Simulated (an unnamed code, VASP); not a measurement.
**Cross-check of GdZn between VASP and the unnamed code**

Aim: how closely do two programs agree when they are given the same cell, functional and k mesh? The cell is taken from a series of VASP runs on this material, whose earlier steps may have relaxed, scaled or displaced it; both programs get it as it stands.

Main program and level: unnamed code; plane waves, with VASP 6.6.1 beside it; relaxation of cell and atoms at PBEsol and relaxation of cell and atoms at r2SCAN with rVV10.

**1. Set-up**

The structure is cubic, space group Pm-3m (No. 221). The conventional cell has a = 3.536 Å, b = 3.536 Å, c = 3.536 Å, α = 90.00°, β = 90.00°, γ = 90.00°. Gd has 8 Zn at 3.06 Å nearest. Zn has 8 Gd at 3.06 Å nearest. Farther neighbours are not listed.

**2. The unnamed code: relaxation of cell and atoms, PBEsol**

The unnamed code runs on its default PAW (the set named soft_2) files.

The relaxed volume is the usual yardstick between codes: its relative difference is about their pressure difference at one cell divided by the bulk modulus.

The input, input.yaml:

```yaml
crystal:
  lattice:
    - [3.5357627644, 0.0, 0.0]
    - [0.0, 3.5357627644, 0.0]
    - [0.0, 0.0, 3.5357627644]
  atoms:
    - { symbol: Gd, position: [0.0, 0.0, 0.0], spin: 7.0 }
    - { symbol: Zn, position: [0.5, 0.5, 0.5] }
hamiltonian:
  xc: pbesol
  pseudopotentials: { kind: paw }
magnetization:
  spin_polarized: true
kpoints:
  mp_grid: { grid: [12, 12, 12] }
scf:
  occupations: { method: methfessel_paxton, width: 0.15 }
relax:
  f_tol: 0.01
  max_steps: 60
  cell: { stress_tol: 0.05 }
output:
  forces: true
  stress: true
```

On the command line:

```sh
> dft run input.yaml --threads 4 --pin off --max-ram 9216MiB --backend cpu --events-out ev --progress --plain --runs-dir out
```

Numbers of over 12 decimals in the logs are rounded to 6 here.

The log of the run:

```text
Engine: dft, aarch64-unknown-linux-gnu
Pseudopotentials: kind: paw
Pseudopotential: Gd, paw, valence charge 18, recommended cutoff 420 eV (normal), Gd.paw
Pseudopotential: Zn, paw, valence charge 12, recommended cutoff 420 eV (normal), Zn.paw
Functional definition: PBEsol
  exchange = pbesol_x
  correlation = pbesol_c
Crystal: 2 atoms, lattice volume = 44.203 Å³
Basis set: ecut = 420 eV, 847 PW (Γ), exchange–correlation on 48×48×48 points (8 copies of the dense FFT grid, shifted against one another)
Bands: 23, of which v1, the nominal top of the filled ones, is band 15 counted from 1 (14 counted from 0)
Symmetry: 48 space group operations
Space group: Pm-3m (ITA 221), of the structure as read, at distance tolerance 3.5e-5 Å
Magnetic group: BNS 221.92 (UNI 1594), of the structure as read, at distance tolerance 3.5e-5 Å
k-points: 84 of 1728
Non-local potential: Gd, projectors of the file, l = 0: 3, l = 1: 2, l = 2: 2, l = 3: 3
Non-local potential: Zn, projectors of the file, l = 0: 2, l = 1: 2, l = 2: 3, l = 3: 1
PAW form: soft (Blöchl's): semilocal exchange-correlation on the pseudo side does not see the compensation charge
PAW frozen core: Gd, regenerated for the run's functional, and the local potential with it (the file was generated under x = pbe(κ = 0.804, μ = 0.219515), c = pbe(β = 0.066725))
PAW frozen core: Zn, regenerated for the run's functional, and the local potential with it (the file was generated under x = pbe(κ = 0.804, μ = 0.219515), c = pbe(β = 0.066725))
PAW one-centre angular grid: Gd, 590 points (default); XC on 64 Gauss nodes
PAW one-centre angular grid: Zn, 590 points (default); XC on 64 Gauss nodes
Initial density: superposition of atomic densities (chi_scale 0.1, normalization cell)
Starting moments: Σ|m| = 7 μB on 1 of 2 sites
Initial wavefunctions: pseudopotential atomic-orbital guess
Functional: x = pbesol(κ = 0.804, μ = 0.123457), c = pbesol(β = 0.046)
SCF iter   1: F=—  HF=-12509.656128 eV  |F-HF|=—  |Δ(HF+E_count)|=         —  Δρ=3.67e-2 (↑2.64e-2 ↓3.67e-2)  dr2=1.14e0  dr2_m=9.05e-2  M=7.132 μB ∫|m|=7.143 μB  β_m=0.30  ethr=3.10e-3  ⟨swp⟩=5.2  Hψ=17302  notcnv=0
Mixer restart at iter 1: flushing history
preconditioner: auto → Kerker (q_TF=auto, 2.558 Å⁻¹)  [metal: Δε(μ)=0.010 eV  Ē_g=10.008 eV  σ=0.150 eV  W_gap=0.04  n_scr=18 (ndim 8)  ℏωp=29.6 eV  f_vac=0.000  D(μ)=2.69/eV (n_scr^D=26)]
spin=Collinear: Kerker preconditioning applied to the charge; magnetization (m = ρ↑ − ρ↓) channel mixes plain (no charge-response kernel on spin).
SCF iter   2: F=—  HF=-12509.495986 eV  |F-HF|=—  |Δ(HF+E_count)|=   1.60e-1  Δρ=2.29e-2 (↑1.07e-2 ↓2.29e-2)  dr2=2.89e-1  dr2_m=6.50e-2  M=7.156 μB ∫|m|=7.170 μB  β_m=0.43  ethr=3.10e-3  ⟨swp⟩=2.0  Hψ=8304  notcnv=0  defer=41
SCF iter   3: F=—  HF=-12509.524612 eV  |F-HF|=—  |Δ(HF+E_count)|=   2.86e-2  Δρ=1.60e-2 (↑7.46e-3 ↓1.60e-2)  dr2=1.44e-1  dr2_m=3.16e-2  M=7.222 μB ∫|m|=7.236 μB  β_m=0.40  ethr=9.65e-4  ⟨swp⟩=2.3  Hψ=7088  notcnv=0  defer=55
SCF iter   4: F=—  HF=-12509.558718 eV  |F-HF|=—  |Δ(HF+E_count)|=   3.41e-2  Δρ=7.36e-3 (↑3.15e-3 ↓7.36e-3)  dr2=2.64e-2  dr2_m=6.24e-3  M=7.316 μB ∫|m|=7.331 μB  β_m=0.76  ethr=4.81e-4  ⟨swp⟩=2.1  Hψ=7134  notcnv=0  defer=57
SCF iter   5: F=—  HF=-12509.581810 eV  |F-HF|=—  |Δ(HF+E_count)|=   2.31e-2  Δρ=1.92e-3 (↑1.92e-3 ↓1.29e-3)  dr2=2.12e-3  dr2_m=2.85e-4  M=7.412 μB ∫|m|=7.424 μB  β_m=0.64  ethr=8.81e-5  ⟨swp⟩=2.0  Hψ=8942  notcnv=0  defer=75
SCF iter   6: F=—  HF=-12509.580101 eV  |F-HF|=—  |Δ(HF+E_count)|=   1.71e-3  Δρ=6.44e-4 (↑5.79e-4 ↓6.44e-4)  dr2=4.63e-4  dr2_m=3.93e-5  M=7.425 μB ∫|m|=7.437 μB  β_m=0.82  ethr=7.08e-6  ⟨swp⟩=2.0  Hψ=6256  notcnv=0  defer=63
SCF iter   7: F=—  HF=-12509.580261 eV  |F-HF|=—  |Δ(HF+E_count)|=   1.60e-4  Δρ=3.32e-4 (↑3.32e-4 ↓2.89e-4)  dr2=7.99e-5  dr2_m=4.06e-6  M=7.431 μB ∫|m|=7.443 μB  β_m=0.91  ethr=1.54e-6  ⟨swp⟩=2.0  Hψ=6052  notcnv=0  defer=72
SCF iter   8: F=—  HF=-12509.569506 eV  |F-HF|=—  |Δ(HF+E_count)|=         —  Δρ=6.83e-4 (↑2.30e-4 ↓6.83e-4)  dr2=1.72e-4  dr2_m=5.78e-5  M=7.445 μB ∫|m|=7.456 μB  β_m=0.91  ethr=2.66e-7  ⟨swp⟩=2.4  Hψ=5756  notcnv=0  defer=71
Mixer restart at iter 8: flushing history
iteration 8: the input's own smearing fills from here on; a Gaussian of 0.15 eV has filled iterations ahead of it
[...]
SCF iter  12: F=—  HF=-12509.569483 eV  |F-HF|=—  |Δ(HF+E_count)|=   5.76e-7  S|Δr|=    0.00e0  Δρ=2.00e-5 (↑1.76e-5 ↓2.00e-5)  dr2=4.74e-7  dr2_m=2.10e-8  M=7.447 μB ∫|m|=7.457 μB  β_m=0.76  ethr=8.56e-9  ⟨swp⟩=2.4  Hψ=5584  notcnv=0  defer=71
SCF iter  13: F=-12509.569483 eV  HF=-12509.569483 eV  |F-HF|=1.07e-8  |Δ(HF+E_count)|=   8.42e-8  S|Δr|=    0.00e0  Δρ=5.50e-6 (↑4.73e-6 ↓5.50e-6)  dr2=4.79e-8  dr2_m=1.38e-9  M=7.447 μB ∫|m|=7.457 μB  ethr=3.33e-10  ⟨swp⟩=3.2  Hψ=14770  notcnv=0
SCF 1 converged in 13 iterations: F = -12509.569483 eV  dr2 = 4.79e-8
  greatest PAW one-centre occupation: 0.999 electrons in one spin orbital (limit 2), on the Gd atom at site 0 (counted from 0), in its partial waves of l = 0
relax step   1: F+E_penalty+E_count = -12509.56948332 eV  Δ(F+E_penalty+E_count) = +0.000e0 eV  max|allowed force component| = 3.787e-29 eV/Å  Δτ_max = 0.0000 Å  P = +0.012 GPa  Ω = 44.203 Å³  (13 SCF iters, dr2 threshold 1.00e-7 eV, accepted)
Initial density: handed on by an earlier stage of this run
Starting moments: Σ|m| = 7 μB on 1 of 2 sites; this step starts from the density that it was given
Initial wavefunctions: pseudopotential atomic-orbital guess (no wavefunctions were taken with the density)
iter 1 solved again at ethr=8.28e-9 eV; its pass at ethr=3.10e-3 eV (dr2=2.48e-6 eV) is discarded
SCF iter   1: F=—  HF=-12509.569483 eV  |F-HF|=—  |Δ(HF+E_count)|=         —  Δρ=5.55e-6 (↑4.73e-6 ↓5.55e-6)  dr2=4.86e-8  dr2_m=1.32e-9  M=7.447 μB ∫|m|=7.457 μB  β_m=0.30  ethr=8.28e-9  ⟨swp⟩=3.9  Hψ=30027  notcnv=0
preconditioner: auto → Kerker (q_TF=auto, 2.558 Å⁻¹)  [metal: Δε(μ)=0.007 eV  Ē_g=10.726 eV  σ=0.150 eV  W_gap=0.04  n_scr=18 (ndim 8)  ℏωp=29.6 eV  f_vac=0.000  D(μ)=2.04/eV (n_scr^D=18)]
spin=Collinear: Kerker preconditioning applied to the charge; magnetization (m = ρ↑ − ρ↓) channel mixes plain (no charge-response kernel on spin).
SCF iter   2: F=—  HF=-12509.569483 eV  |F-HF|=—  |Δ(HF+E_count)|=  2.27e-10  S|Δr|=    0.00e0  Δρ=4.83e-6 (↑3.62e-6 ↓4.83e-6)  dr2=2.91e-8  dr2_m=1.69e-9  M=7.447 μB ∫|m|=7.457 μB  β_m=0.54  ethr=1.62e-10  ⟨swp⟩=1.8  Hψ=4838  notcnv=0
SCF iter   3: F=—  HF=-12509.569483 eV  |F-HF|=—  |Δ(HF+E_count)|=   4.67e-9  S|Δr|=    0.00e0  Δρ=2.69e-6 (↑2.19e-6 ↓2.69e-6)  dr2=1.16e-8  dr2_m=2.67e-10  M=7.447 μB ∫|m|=7.457 μB  β_m=0.65  ethr=9.71e-11  ⟨swp⟩=1.5  Hψ=4424  notcnv=0
SCF iter   4: F=—  HF=-12509.569483 eV  |F-HF|=—  |Δ(HF+E_count)|=   1.44e-9  S|Δr|=    0.00e0  Δρ=6.72e-7 (↑6.72e-7 ↓5.91e-7)  dr2=4.45e-10  dr2_m=2.24e-11  M=7.447 μB ∫|m|=7.457 μB  β_m=0.55  ethr=3.86e-11  ⟨swp⟩=2.4  Hψ=5294  notcnv=0
SCF iter   5: F=—  HF=-12509.569483 eV  |F-HF|=—  |Δ(HF+E_count)|=  1.29e-10  S|Δr|=    0.00e0  Δρ=3.01e-7 (↑3.01e-7 ↓2.61e-7)  dr2=1.73e-11  dr2_m=2.53e-11  M=7.447 μB ∫|m|=7.457 μB  β_m=0.67  ethr=1.00e-12  ⟨swp⟩=5.2  Hψ=19938  notcnv=0
SCF iter   6: F=—  HF=-12509.569483 eV  |F-HF|=—  |Δ(HF+E_count)|=  6.18e-11  S|Δr|=    0.00e0  Δρ=2.39e-7 (↑1.44e-7 ↓2.39e-7)  dr2=1.45e-11  dr2_m=8.58e-12  M=7.447 μB ∫|m|=7.457 μB  β_m=0.84  ethr=1.00e-12  ⟨swp⟩=6.1  Hψ=16074  notcnv=0
SCF iter   7: F=-12509.569483 eV  HF=-12509.569483 eV  |F-HF|=5.46e-12  |Δ(HF+E_count)|=  3.27e-11  S|Δr|=    0.00e0  Δρ=1.12e-7 (↑4.79e-8 ↓1.12e-7)  dr2=4.95e-12  dr2_m=1.29e-12  M=7.447 μB ∫|m|=7.457 μB  ethr=1.00e-12  ⟨swp⟩=5.7  Hψ=15301  notcnv=0
SCF 2 converged in 7 iterations: F = -12509.569483 eV  dr2 = 4.95e-12
relax step   2: F+E_penalty+E_count = -12509.56948334 eV  Δ(F+E_penalty+E_count) = -1.743e-8 eV  max|allowed force component| = 9.256e-29 eV/Å  Δτ_max = 0.0000 Å  P = +0.012 GPa  Ω = 44.203 Å³  stress off target by 1.22e-2 GPa  SCF on the basis re-selected at this cell (its energy is not comparable with the rows above)  (7 SCF iters)
basis re-selected at this cell: Δ(F+E_penalty+E_count) = -1.743e-8 eV, ΔP = +0.000 GPa vs the last step (what re-selecting the basis moved, of the pressure what is left beyond the Pulay correction that the steps carried, after the strain that the cell walked since its last selection, with what the two solves' SCF thresholds leave and, on support functions, any second-order correction that the steps lacked; it is no m [...]
SCF converged after 7 iterations
Stability not checked: this state was not tested for a lower state beside it, because cold or Methfessel-Paxton smearing, or corrected tetrahedra, fill the levels in a way that the test cannot read (fill_not_monotonic; see scf.lower_state_search)
Magnetization: 7.4466 μB (18.7233 up, 11.2767 down)
Absolute magnetization: 7.4580 μB (∫|ρ↑−ρ↓|, with the PAW one-centre terms)
Spin contamination: 0.0201 ħ² per cell (⟨S²⟩ above its minimum at these occupations)
Per-site moments (μB) at R_I (Å): [(7.121804, 1.263100), (0.027650, 1.263100)]
Free energy (F): -12509.569483 eV
Harris-Foulkes:  -12509.569483 eV  (|F-HF|=5.46e-12)
Internal energy: -12509.568283 eV  (E = F + TS)
E sigma→0 (E₀):  -12509.569183 eV
Entropy (-TS):   -0.001200 eV (-0.600 meV/atom)
Fermi energy:    12.764397 eV
Step filling:    the computed levels leave a gap of 0.0147 eV = 0.1 smearing widths at the electron count; against every level under it full and every level over it empty, smearing changes F+E_penalty+E_count by -0.874 meV and its σ→0 estimate by -0.574 meV
--- Per-component energies (eV) ---
  E_band       = 56.469366
  E_kinetic    = 536.017217
  E_local      = -3495.175826  (includes V_loc(G=0)·N_el)
  E_nonlocal   = 902.318072
  E_hartree    = 1456.870407
  E_xc         = -368.724497
  E_vxc        = -306.639097  (∫ρ·V_xc dr)
  E_paw        = -8132.996046  (= ΣΔE_a)
  E_vpaw       = -493.791324  (= ΣTr[D̂ρ^β])
  E_aug_tail   = -0.000372  (compensation charges beyond the density's cutoff)
  E_ewald      = -3409.335763
  E_core_change = 1.458526  (= ΣΔE_core)
  E_smearing   = -0.001200  (= −TS)
  E_closure    = 0.000000  (closes the sum)
  Σ components = -12509.569483   (vs F -12509.569483, Δ=0.00e0)
--- Forces (eV/Å), atoms counted from 1 ---
  atom   1  Gd    -0.00000000     0.00000000     0.00000000
  atom   2  Zn     0.00000000    -0.00000000    -0.00000000
  max |Σ_I F_I| component: 1.68e-28 eV/Å
--- Stress (GPa, compression-positive) ---
        0.012156       0.000000       0.000000
        0.000000       0.012156       0.000000
        0.000000       0.000000       0.012156
  P = ⅓ Tr σ = 0.0122 GPa (0.122 kbar)
--- Relaxed structure (1 steps of the walk, 1 accepted, 1 SCFs on fresh bases) ---
  F+E_penalty+E_count = -12509.56948334 eV   max|allowed force component| = 9.256e-29 eV/Å   (the final SCF, on the basis selected at the relaxed cell)
  cell:  # Å, volume = 44.2028 Å³
    - [3.5357627644, 0.0, 0.0]
    - [0.0, 3.5357627644, 0.0]
    - [0.0, 0.0, 3.5357627644]
  atoms:
    - { symbol: Gd, position: [0.0, 0.0, 0.0] }
    - { symbol: Zn, position: [0.500000, 0.500000, 0.500000] }
```

It took 6.4 s on 4 threads of Arm Neoverse V1, shared host; peak memory 0.46 GiB; 23 s of CPU time.

(Continued in part 2 of 2.)

[Lines on the potential files, build, host, timing and source positions are cut from VASP's logs without a mark.]

[Logs are printed without paths, hosts, clocks, repeated set-up lines and the standing remarks that a program may print on its own settings, such as how far it seeks lower states.]

[Hosts, paths, dates, database ids (printed as entryN), source tags and the programs' standing remarks are cut or masked in the printed files.]
